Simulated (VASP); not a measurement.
Energy against volume of HgSe (zinc blende). All values below come from r2SCAN meta-GGA, VASP's PBE PAW potentials (set 64) (plane waves; VASP 6.6.1).

| V (Å³/atom) | E (eV/atom) |
|---|---|
| 27.901 | -32.05572 |
| 28.791 | -32.07031 |
| 29.681 | -32.07490 |
| 30.572 | -32.07112 |
| 31.462 | -32.06034 |

Q: Fit a third-order Birch-Murnaghan equation of state.

A: 
| Property | Value |
|---|---|
| volume per atom | 29.70 Å^3/atom |
| bulk modulus | 49.9 GPa |
| pressure derivative of the bulk modulus | 4.98 |
| lattice constant a | 6.194 Å |

Measured: bulk modulus 50.0 GPa (computed value off by -0.2 %), as given by Cormac Toher et al., Physical Review Materials (2017), arXiv:1611.05714; a 6.085 Å at 293 K (computed value off by +1.8 %), as given by Cardona et al., (2009), arXiv:0908.2634. The calculation is for a static lattice, while the measured bulk modulus, a hold thermal and zero-point effects, which are part of the difference.

The compound is HgSe in the zinc blende structure. It was relaxed first, which changed the volume by +6 %.
